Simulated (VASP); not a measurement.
# ScSi2: single point with BLYP

Crystal: ScSi2.

```
Sc Si
1.0
     3.66000    0.00000    0.00000
    -1.83000    3.16965    0.00000
     0.00000    0.00000    3.87000
Sc Si
1 2
Direct
  0.00043 0.99953 0.99972
  0.66672 0.33495 0.49820
  0.33292 0.66834 0.49831
```

```
Program             : VASP 6.6.1
Task                : single point
Functional          : BLYP
Potentials or basis : VASP PAW PBE potentials, release 64 (Sc_sv, Si)
Cutoff              : 520 eV
k mesh              : 5 × 5 × 5
Occupations         : methfessel-paxton, width 0.1 eV
Spin                : no spin polarisation
```

```
Pressure               : 29.7 GPa
Largest force          : 0.069 eV/Å
Band gap on the k mesh : none (metal or under the smearing width)
```

Forces on the atoms (eV/Å):
```
Sc  -0.023  0.026 -0.060
Si  -0.027 -0.009  0.029
Si   0.050 -0.017  0.031
```

Stress tensor (GPa, compression positive):
```
40.43  0.16  0.00
 0.16 40.46  0.00
 0.00  0.00  8.22
```

Levels at points of the mesh, in eV from the Fermi level:
| k point | band 8 | band 9 | band 10 | band 11 | band 12 | band 13 |
| --- | --- | --- | --- | --- | --- | --- |
| (0.00, 0.00, 0.00) | -3.37 | -1.80 | 1.25 | 1.33 | 1.34 | 1.67 |

Wall time 61 s on 1 thread of AMD EPYC 9R45 96-Core Processor (Zen 5), on a shared host, peak memory 0.15 GiB.

Caveat: the k mesh is coarse (spacing up to 0.40 Å⁻¹), so the values aren't converged; the pressure on the cell as given is tens of GPa; the PAW data sets were made with another functional, which shifts forces and pressure a little.
